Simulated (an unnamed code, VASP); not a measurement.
# EuS: VASP beside the unnamed code

Wanted: the spread between two codes on one cell, functional and k mesh. The cell is taken from a series of VASP runs on this material, whose earlier steps may have relaxed, scaled or displaced it; both programs get it as it stands.

Program: the unnamed code. Level of theory: plane waves, with VASP 6.6.1 beside it; relaxation of cell and atoms at LDA, DFT+U. Results are calculated unless marked as measured.

### Step 1. The starting structure

It takes space group Fm-3m (No. 225, cubic). The conventional cell has a = 5.807 Å, b = 5.807 Å, c = 5.807 Å, α = 90.00°, β = 90.00°, γ = 90.00°. Eu has 6 S at 2.90 Å nearest. S has 6 Eu at 2.90 Å nearest. Farther neighbours and most contacts between anions are not listed.

As a file:

```cif
data_structure
_symmetry_space_group_name_H-M 'Fm-3m'
_symmetry_Int_Tables_number 225
_cell_length_a 5.8072
_cell_length_b 5.8072
_cell_length_c 5.8072
_cell_angle_alpha 90.000
_cell_angle_beta 90.000
_cell_angle_gamma 90.000
_cell_volume 195.84
loop_
_atom_site_label
_atom_site_type_symbol
_atom_site_symmetry_multiplicity
_atom_site_Wyckoff_symbol
_atom_site_fract_x
_atom_site_fract_y
_atom_site_fract_z
_atom_site_occupancy
Eu1 Eu 4 a 0.00000 0.00000 0.00000 1
S1 S 4 b 0.50000 0.00000 0.00000 1
```

### Step 2. VASP: relaxation of cell and atoms, LDA, DFT+U

The relaxed volume is the usual yardstick between codes: its relative difference is about their pressure difference at one cell divided by the bulk modulus.

Lines of VASP's logs that name or quote its potential files are left out.

INCAR

```
SYSTEM = EuS
PREC = Accurate
ENCUT = 450
EDIFF = 1E-06
NELM = 150
ISMEAR = 0
SIGMA = 0.05
LREAL = .FALSE.
ALGO = Normal
GGA = CA
NBANDS = 23
ISPIN = 2
MAGMOM = 7 0
LDAU = .TRUE.
LDAUTYPE = 2
LDAUL = 3 -1
LDAUU = 6 0
LDAUJ = 0 0
LDAUPRINT = 1
LASPH = .TRUE.
LMAXMIX = 6
AMIX = 0.2
BMIX = 1E-04
AMIX_MAG = 0.8
BMIX_MAG = 1E-04
LORBIT = 11
LWAVE = .FALSE.
LCHARG = .FALSE.
KPAR = 4
IBRION = 2
NSW = 50
ISIF = 3
EDIFFG = -0.006
```

POSCAR

```
EuS
1.0
    0.0000000000      2.9035945103      2.9035945103
    2.9035945103      0.0000000000      2.9035945103
    2.9035945103      2.9035945103      0.0000000000
Eu S
1 1
Direct
    0.0000000000      0.0000000000      0.0000000000
    0.5000000000      0.5000000000      0.5000000000
```

KPOINTS

```
Automatic mesh
0
Gamma
10 10 10
0 0 0
```

The projector-augmented-wave data sets are Eu and S (PBE family, release 64).

The run is started by

```console
> mpirun -np 4 vasp_std
```

Numbers of over 12 decimals in the logs are rounded to 6 here.

What it wrote:

```text
[banner, memory and clock lines left out]
running    4 mpi-ranks, on    1 nodes
 distrk:  each k-point on    1 cores,    4 groups
 distr:  one band on    1 cores,    1 groups

 POSCAR found type information on POSCAR EuS
 POSCAR found :  2 types and       2 ions
|                                                                             |
|               ----> ADVICE to this user running VASP <----                  |
|                                                                             |
|     You enforced a specific xc type in the INCAR file but a different       |
|     [... a line on the potential file left out ...]
|     I HOPE YOU KNOW WHAT YOU ARE DOING!                                     |
|                                                                             |

 LDA part: xc-table for (Slater(with rela. corr.)+CA(PZ))
 , standard interpolation
 POSCAR, INCAR and KPOINTS ok, starting setup
 FFT: planning ... GRIDC
 FFT: planning ... GRID_SOFT
 FFT: planning ... GRID
 WAVECAR not read
 entering main loop
       N       E                     dE             d eps       ncg     rms          rms(c)
DAV:   1     0.133340995681E+03    0.13334E+03   -0.80415E+03  6212   0.381E+03
DAV:   2     0.418796431440E+01   -0.12915E+03   -0.11405E+03  6120   0.380E+02
DAV:   3    -0.118211311785E+02   -0.16009E+02   -0.15738E+02  6367   0.932E+01
DAV:   4    -0.141492452817E+02   -0.23281E+01   -0.23127E+01  8191   0.208E+01
DAV:   5    -0.142259849884E+02   -0.76740E-01   -0.76692E-01  7033   0.525E+00    0.325E+01
DAV:   6    -0.198485683947E+02   -0.56226E+01   -0.98175E-01  6802   0.195E+01    0.182E+01
DAV:   7    -0.197852249201E+02    0.63343E-01   -0.83566E-01  6857   0.180E+01    0.132E+01
DAV:   8    -0.197826512730E+02    0.25736E-02   -0.24037E-01  7653   0.959E+00    0.104E+01
DAV:   9    -0.197819349721E+02    0.71630E-03   -0.19413E-02  7461   0.145E+00    0.663E+00
DAV:  10    -0.197840670397E+02   -0.21321E-02   -0.64544E-03  7377   0.850E-01    0.286E+00
DAV:  11    -0.197829369249E+02    0.11301E-02   -0.80223E-03  7081   0.147E+00    0.351E-01
DAV:  12    -0.197829018731E+02    0.35052E-04   -0.43313E-04  7926   0.201E-01    0.244E-01
DAV:  13    -0.197828936701E+02    0.82030E-05   -0.88696E-05  7585   0.176E-01    0.128E-01
DAV:  14    -0.197828922757E+02    0.13944E-05   -0.16317E-05  7505   0.355E-02    0.900E-02
DAV:  15    -0.197828907020E+02    0.15737E-05   -0.34363E-06  6074   0.285E-02    0.277E-02
DAV:  16    -0.197828907225E+02   -0.20586E-07   -0.51083E-07  3827   0.142E-02
   1 F= -.19782891E+02 E0= -.19782868E+02  d E =-.197829E+02  mag=     7.0000
[... from here on, the cycles between the ionic steps are left out ...]
   2 F= -.19782916E+02 E0= -.19782892E+02  d E =-.249427E-04  mag=     7.0000
   3 F= -.19782937E+02 E0= -.19782914E+02  d E =-.461909E-04  mag=     7.0000
  30 F= -.19782899E+02 E0= -.19782876E+02  d E =0.329491E-04  mag=     7.0000
  31 F= -.19782913E+02 E0= -.19782890E+02  d E =0.185825E-04  mag=     7.0000
  32 F= -.19782916E+02 E0= -.19782893E+02  d E =0.157350E-04  mag=     7.0000
  33 F= -.19782917E+02 E0= -.19782894E+02  d E =0.145994E-04  mag=     7.0000
  34 F= -.19782917E+02 E0= -.19782895E+02  d E =0.142081E-04  mag=     7.0000
  35 F= -.19782920E+02 E0= -.19782897E+02  d E =-.249839E-05  mag=     7.0000
  36 F= -.19782927E+02 E0= -.19782904E+02  d E =-.952543E-05  mag=     7.0000
  37 F= -.19782932E+02 E0= -.19782909E+02  d E =-.149768E-04  mag=     7.0000
  38 F= -.19782932E+02 E0= -.19782909E+02  d E =-.143076E-04  mag=     7.0000
  39 F= -.19782930E+02 E0= -.19782907E+02  d E =-.126855E-04  mag=     7.0000
  40 F= -.19782928E+02 E0= -.19782905E+02  d E =-.106776E-04  mag=     7.0000
  41 F= -.19782927E+02 E0= -.19782904E+02  d E =-.979686E-05  mag=     7.0000
  42 F= -.19782926E+02 E0= -.19782904E+02  d E =-.916389E-05  mag=     7.0000
 curvature:  -0.01 expect dE=-0.157E-06 dE for cont linesearch -0.157E-06
 ZBRENT: bisectioning
 opt :   0.0983  next Energy=   -19.782927 (dE=-0.929E-05)
 bond charge predicted
       N       E                     dE             d eps       ncg     rms          rms(c)
DAV:   1    -0.197829265442E+02    0.62168E-06   -0.69752E-07  2284   0.152E-02    0.330E-02
DAV:   2    -0.197829262188E+02    0.32538E-06   -0.66212E-07  2756   0.220E-02
  43 F= -.19782926E+02 E0= -.19782904E+02  d E =-.895086E-05  mag=     7.0000
 curvature:  -0.01 expect dE=-0.562E-07 dE for cont linesearch -0.562E-07
 trial: gam= 0.00000 g(F)=  0.285E-60 g(S)=  0.510E-05 ort =-0.395E-04 (trialstep = 0.386E-01)
 search vector abs. value=  0.510E-05
 reached required accuracy - stopping structural energy minimisation
```

Parts of OUTCAR (step 2):

```text
ion  position               nearest neighbor table
   1  0.000  0.000  0.000-   2 2.90   2 2.90   2 2.90   2 2.90   2 2.90   2 2.90
   2  0.500  0.500  0.500-   1 2.90   1 2.90   1 2.90   1 2.90   1 2.90   1 2.90

  LATTYP: Found a face centered cubic cell.
 ALAT       =     5.8071890206

 Subroutine GETGRP returns: Found 48 space group operations
 (whereof 48 operations were pure point group operations)

The static configuration has the point symmetry O_h .

 Found     47 irreducible k-points:

   k-points           NKPTS =     47   k-points in BZ     NKDIM =     47   number of bands    NBANDS=     23

   dimension x,y,z NGX =    28 NGY =   28 NGZ =   28
   dimension x,y,z NGXF=    56 NGYF=   56 NGZF=   56

   ENCUT  =  450.0 eV  33.07 Ry    5.75 a.u.   7.10  7.10  7.10*2*pi/ulx,y,z

   NELECT =      23.0000    total number of electrons

 k-points in reciprocal lattice and weights: Automatic mesh
   0.00000000  0.00000000  0.00000000       0.001
   0.10000000  0.00000000  0.00000000       0.008
   0.20000000  0.00000000  0.00000000       0.008
   0.30000000  0.00000000  0.00000000       0.008
   0.40000000  0.00000000  0.00000000       0.008
   0.50000000  0.00000000  0.00000000       0.004
   0.10000000  0.10000000  0.00000000       0.006
   0.20000000  0.10000000  0.00000000       0.024
   0.30000000  0.10000000  0.00000000       0.024
[...]
-0.30000000  0.40000000  0.20000000       0.024
  -0.30000000  0.50000000  0.20000000       0.012

atom =   1  type =  1  l = 3

 onsite density matrix

spin component  1

  0.9700  0.0000 -0.0021 -0.0000  0.0000  0.0000 -0.0000
  0.0000  0.9722  0.0000 -0.0000  0.0000  0.0000 -0.0000
 -0.0021  0.0000  0.9711 -0.0000 -0.0000  0.0000 -0.0000
 -0.0000 -0.0000 -0.0000  0.9684 -0.0000 -0.0000  0.0000
  0.0000  0.0000 -0.0000 -0.0000  0.9711  0.0000  0.0021
  0.0000  0.0000  0.0000 -0.0000  0.0000  0.9727  0.0000
 -0.0000 -0.0000 -0.0000  0.0000  0.0021  0.0000  0.9700

spin component  2

  0.0024 -0.0000  0.0011 -0.0000  0.0000  0.0000 -0.0000
 -0.0000  0.0000  0.0000 -0.0000  0.0000 -0.0000  0.0000
  0.0011  0.0000  0.0018 -0.0000 -0.0000 -0.0000 -0.0000
 -0.0000 -0.0000 -0.0000  0.0033 -0.0000  0.0000  0.0000
  0.0000  0.0000 -0.0000 -0.0000  0.0018  0.0000 -0.0011
  0.0000 -0.0000 -0.0000  0.0000  0.0000  0.0010  0.0000
 -0.0000  0.0000 -0.0000  0.0000 -0.0011  0.0000  0.0024

 occupancies and eigenvectors

  o =  0.0000  v =  0.0000  0.0000  0.0000  0.0000  0.0000  0.0000  0.0000 -0.0000 -1.0000  0.0000 -0.0000  0.0000 -0.0000  0.0000      0.0000  0.0000  0.0000  0.0000  0.0000  0.0000  0.0000  0.0000  0.0000  0.0000  0.0000  0.0000  0.0000  0.0000
  o =  0.0010  v =  0.0000  0.0000  0.0000  0.0000  0.0000  0.0000  0.0000  0.0007 -0.0000 -0.0010  0.0000 -0.7906  0.0004 -0.6124      0.0000  0.0000  0.0000  0.0000  0.0000  0.0000  0.0000  0.0000  0.0000  0.0000  0.0000  0.0000  0.0000  0.0000
  o =  0.0010  v =  0.0000  0.0000  0.0000  0.0000  0.0000  0.0000  0.0000  0.6122 -0.0000 -0.7903  0.0000  0.0009 -0.0256  0.0007      0.0000  0.0000  0.0000  0.0000  0.0000  0.0000  0.0000  0.0000  0.0000  0.0000  0.0000  0.0000  0.0000  0.0000
[...]
o =  0.0033  v =  0.0000  0.0000  0.0000  0.0000  0.0000  0.0000  0.0000 -0.0105  0.0000 -0.0081 -0.9998  0.0089 -0.0000 -0.0115      0.0000  0.0000  0.0000  0.0000  0.0000  0.0000  0.0000  0.0000  0.0000  0.0000  0.0000  0.0000  0.0000  0.0000
  o =  0.0033  v =  0.0000  0.0000  0.0000  0.0000  0.0000  0.0000  0.0000  0.7905 -0.0000  0.6123 -0.0132  0.0006 -0.0000 -0.0008      0.0000  0.0000  0.0000  0.0000  0.0000  0.0000  0.0000  0.0000  0.0000  0.0000  0.0000  0.0000  0.0000  0.0000
  o =  0.9684  v =  0.0059 -0.0000  0.0046  0.9996 -0.0171 -0.0000  0.0220  0.0000  0.0000  0.0000  0.0000  0.0000  0.0000  0.0000      0.0000  0.0000  0.0000  0.0000  0.0000  0.0000  0.0000  0.0000  0.0000  0.0000  0.0000  0.0000  0.0000  0.0000
  o =  0.9684  v =  0.7905 -0.0000  0.6124 -0.0075 -0.0001 -0.0000  0.0001  0.0000  0.0000  0.0000  0.0000  0.0000  0.0000  0.0000      0.0000  0.0000  0.0000  0.0000  0.0000  0.0000  0.0000  0.0000  0.0000  0.0000  0.0000  0.0000  0.0000  0.0000
  o =  0.9684  v = -0.0002  0.0000 -0.0002 -0.0278 -0.6121  0.0000  0.7903  0.0000  0.0000  0.0000  0.0000  0.0000  0.0000  0.0000      0.0000  0.0000  0.0000  0.0000  0.0000  0.0000  0.0000  0.0000  0.0000  0.0000  0.0000  0.0000  0.0000  0.0000
  o =  0.9722  v =  0.0000  1.0000 -0.0000  0.0000 -0.0000 -0.0000 -0.0000  0.0000  0.0000  0.0000  0.0000  0.0000  0.0000  0.0000      0.0000  0.0000  0.0000  0.0000  0.0000  0.0000  0.0000  0.0000  0.0000  0.0000  0.0000  0.0000  0.0000  0.0000
  o =  0.9727  v =  0.0013 -0.0000 -0.0016 -0.0000  0.0123 -0.9999  0.0095  0.0000  0.0000  0.0000  0.0000  0.0000  0.0000  0.0000      0.0000  0.0000  0.0000  0.0000  0.0000  0.0000  0.0000  0.0000  0.0000  0.0000  0.0000  0.0000  0.0000  0.0000
  o =  0.9727  v = -0.6124  0.0000  0.7906  0.0000  0.0005 -0.0020  0.0004  0.0000  0.0000  0.0000  0.0000  0.0000  0.0000  0.0000      0.0000  0.0000  0.0000  0.0000  0.0000  0.0000  0.0000  0.0000  0.0000  0.0000  0.0000  0.0000  0.0000  0.0000
  o =  0.9727  v = -0.0004 -0.0000  0.0005  0.0000 -0.7905 -0.0155 -0.6123  0.0000  0.0000  0.0000  0.0000  0.0000  0.0000  0.0000      0.0000  0.0000  0.0000  0.0000  0.0000  0.0000  0.0000  0.0000  0.0000  0.0000  0.0000  0.0000  0.0000  0.0000

 average (electrostatic) potential at core
       1 -36.6474       2 -87.2840

 E-fermi :   3.5753

 spin component 1
 k-point     1 :       0.0000    0.0000    0.0000
  band No.  band energies     occupation
    ...
      8       1.3932      1.00000
      9       2.7740      1.00000
     10       2.9467      1.00000
     11       2.9467      1.00000
     12       2.9467      1.00000
     13       3.6238      0.08529
     14       3.6238      0.08529
     15       3.6238      0.08529
     16       5.5861      0.00000
     17       5.5861      0.00000
    ...

 k-point     2 :       0.1000    0.0000    0.0000
  band No.  band energies     occupation
    ...
     11       2.9296      1.00000
     12       2.9472      1.00000
     13       3.3945      1.00000
     14       3.4574      0.99958
     15       3.4574      0.99958
     16       5.6607      0.00000
     17       5.7948      0.00000
     18       5.7948      0.00000
     19       6.3294      0.00000
     20       7.0055      0.00000
    ...

 k-point     3 :       0.2000    0.0000    0.0000
  band No.  band energies     occupation
    ...
     11       2.8903      1.00000
     12       2.9486      1.00000
     13       3.1340      1.00000
     14       3.1938      1.00000
     15       3.1938      1.00000
     16       5.8552      0.00000
     17       6.3390      0.00000
     18       6.3390      0.00000
     19       7.5047      0.00000
     20       8.0481      0.00000
    ...

 k-point     4 :       0.3000    0.0000    0.0000
  band No.  band energies     occupation
    ...
     11       2.8494      1.00000
     12       2.9502      1.00000
     13       3.0032      1.00000
     14       3.0211      1.00000
     15       3.0211      1.00000
     16       6.2673      0.00000
     17       7.1371      0.00000
     18       7.1371      0.00000
     19       8.5771      0.00000
     20       9.3802      0.00000
    ...

 k-point     5 :       0.4000    0.0000    0.0000
  band No.  band energies     occupation
    ...
     11       2.8197      1.00000
     12       2.9386      1.00000
     13       2.9386      1.00000
     14       2.9514      1.00000
     15       2.9546      1.00000
     16       6.9404      0.00000
     17       8.0460      0.00000
     18       8.0460      0.00000
     19       8.7161      0.00000
     20      10.7168      0.00000
    ...

 k-point     6 :       0.5000    0.0000    0.0000
  band No.  band energies     occupation
    ...
     11       2.8086      1.00000
     12       2.9153      1.00000
     13       2.9153      1.00000
     14       2.9447      1.00000
     15       2.9519      1.00000
     16       7.6504      0.00000
     17       8.1030      0.00000
     18       8.5599      0.00000
     19       8.5599      0.00000
     20      11.4755      0.00000
    ...

  Total        0.0083938      0.0083938      0.0083938     -0.0000000     -0.0000000      0.0000000
  in kB        0.2750499      0.2750499      0.2750499     -0.0000000     -0.0000000      0.0000000
  external PRESSURE =       0.2750499 kB  Pullay stress =       0.0000000 kB

  energy-cutoff  :      450.00
  volume of cell :       48.89
      direct lattice vectors                 reciprocal lattice vectors
     0.000000000  2.902299917  2.902299917    -0.172277164  0.172277164  0.172277164
     2.902299917 -0.000000000  2.902299917     0.172277164 -0.172277164  0.172277164
     2.902299917  2.902299917  0.000000000     0.172277164  0.172277164 -0.172277164

 POSITION                                       TOTAL-FORCE (eV/Angst)
 -----------------------------------------------------------------------------------
      0.00000      0.00000      0.00000         0.000000      0.000000      0.000000
      2.90230      2.90230      2.90230        -0.000000     -0.000000     -0.000000
 -----------------------------------------------------------------------------------
    total drift:                               -0.000000      0.000000      0.000000

  FREE ENERGIE OF THE ION-ELECTRON SYSTEM (eV)
  ---------------------------------------------------
  free  energy   TOTEN  =       -19.7829262188 eV

  energy  without entropy=      -19.7828810178  energy(sigma->0) =      -19.78290362

 reached required accuracy - stopping structural energy minimisation

 total charge
# of ion       s       p       d       f       tot
--------------------------------------------------
    1        2.026   5.731   0.302   6.799  14.858
    2        1.310   2.432   0.000   0.000   3.742
--------------------------------------------------
tot          3.336   8.163   0.302   6.799  18.601

 magnetization (x)
# of ion       s       p       d       f       tot
--------------------------------------------------
    1       -0.010  -0.090   0.054   6.775   6.729
    2       -0.006  -0.054   0.000   0.000  -0.060
--------------------------------------------------
tot         -0.016  -0.143   0.054   6.775   6.669

[... 6 further parts left out ...]
```

The PAW data sets were made with PBE, a small mismatch for LDA. The run keeps the 48 symmetry operations of its start, so it cannot find a distortion of lower symmetry.

(Part 1 of 2 ends here.)

[Lines on the potential files, build, host, timing and source positions are cut from VASP's logs without a mark.]

[Logs are printed without paths, hosts, clocks, repeated set-up lines and the standing remarks that a program may print on its own settings, such as how far it seeks lower states.]

[Hosts, paths, dates, database ids (printed as entryN), source tags and the programs' standing remarks are cut or masked in the printed files.]
